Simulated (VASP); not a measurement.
Wanted: the native input for a VASP 6.6.1 run.

* Task: single point
* Functional: revPBE
* Dispersion: D3(BJ)
* Potentials or basis: VASP PAW PBE potentials, release 64 (Se, Zn)
* Cutoff: 520 eV
* k mesh: 8 × 8 × 8
* Occupations: fermi-dirac, width 0.05 eV
* Spin: no spin polarisation
* Dipole correction: no
* Further INCAR settings: ALGO = Normal; EDIFF = 1e-06; NBANDS = 16

The structure of ZnSe (Stilleite) lies in POSCAR:

```
ZnSe
1.0
    0.0000000000      2.8134864880      2.8134864880
    2.8134864880      0.0000000000      2.8134864880
    2.8134864880      2.8134864880      0.0000000000
Se Zn
1 1
Direct
    0.7500000000      0.7500000000      0.7500000000
    0.0000000000      0.0000000000      0.0000000000
```

These files were run (other wordings do the same):

INCAR

```
  ALGO = Normal
  EDIFF = 1E-6
  ENCUT = 520
  GGA = RE
  ISIF = 2
  ISMEAR = -1
  IVDW = 12
  LASPH = True
  LCHARG = False
  LREAL = False
  LWAVE = False
  NBANDS = 16
  NELM = 80
  PREC = Accurate
  SIGMA = 0.05
```

KPOINTS

```
k-points
0
Gamma
  8 8 8
```

Potentials or basis: VASP PAW PBE potentials, release 64 (Se, Zn).

Run with:

```bash
$ cat potpaw_PBE.64/Se/POTCAR potpaw_PBE.64/Zn/POTCAR > POTCAR
$ mpirun -np 1 vasp_std > vasp.out
```

Results of the run:

```
Pressure                   : 0.3 GPa
Band gap on the k mesh     : 1.50 eV, direct
Dispersion energy per atom : -0.642 eV
```

Caveat: the PAW data sets were made with another functional, which shifts forces and pressure a little.

Run time: 9.8 s on 1 thread of Intel(R) Xeon(R) 6975P-C (Granite Rapids), with other jobs on the host, peak memory 0.18 GiB.
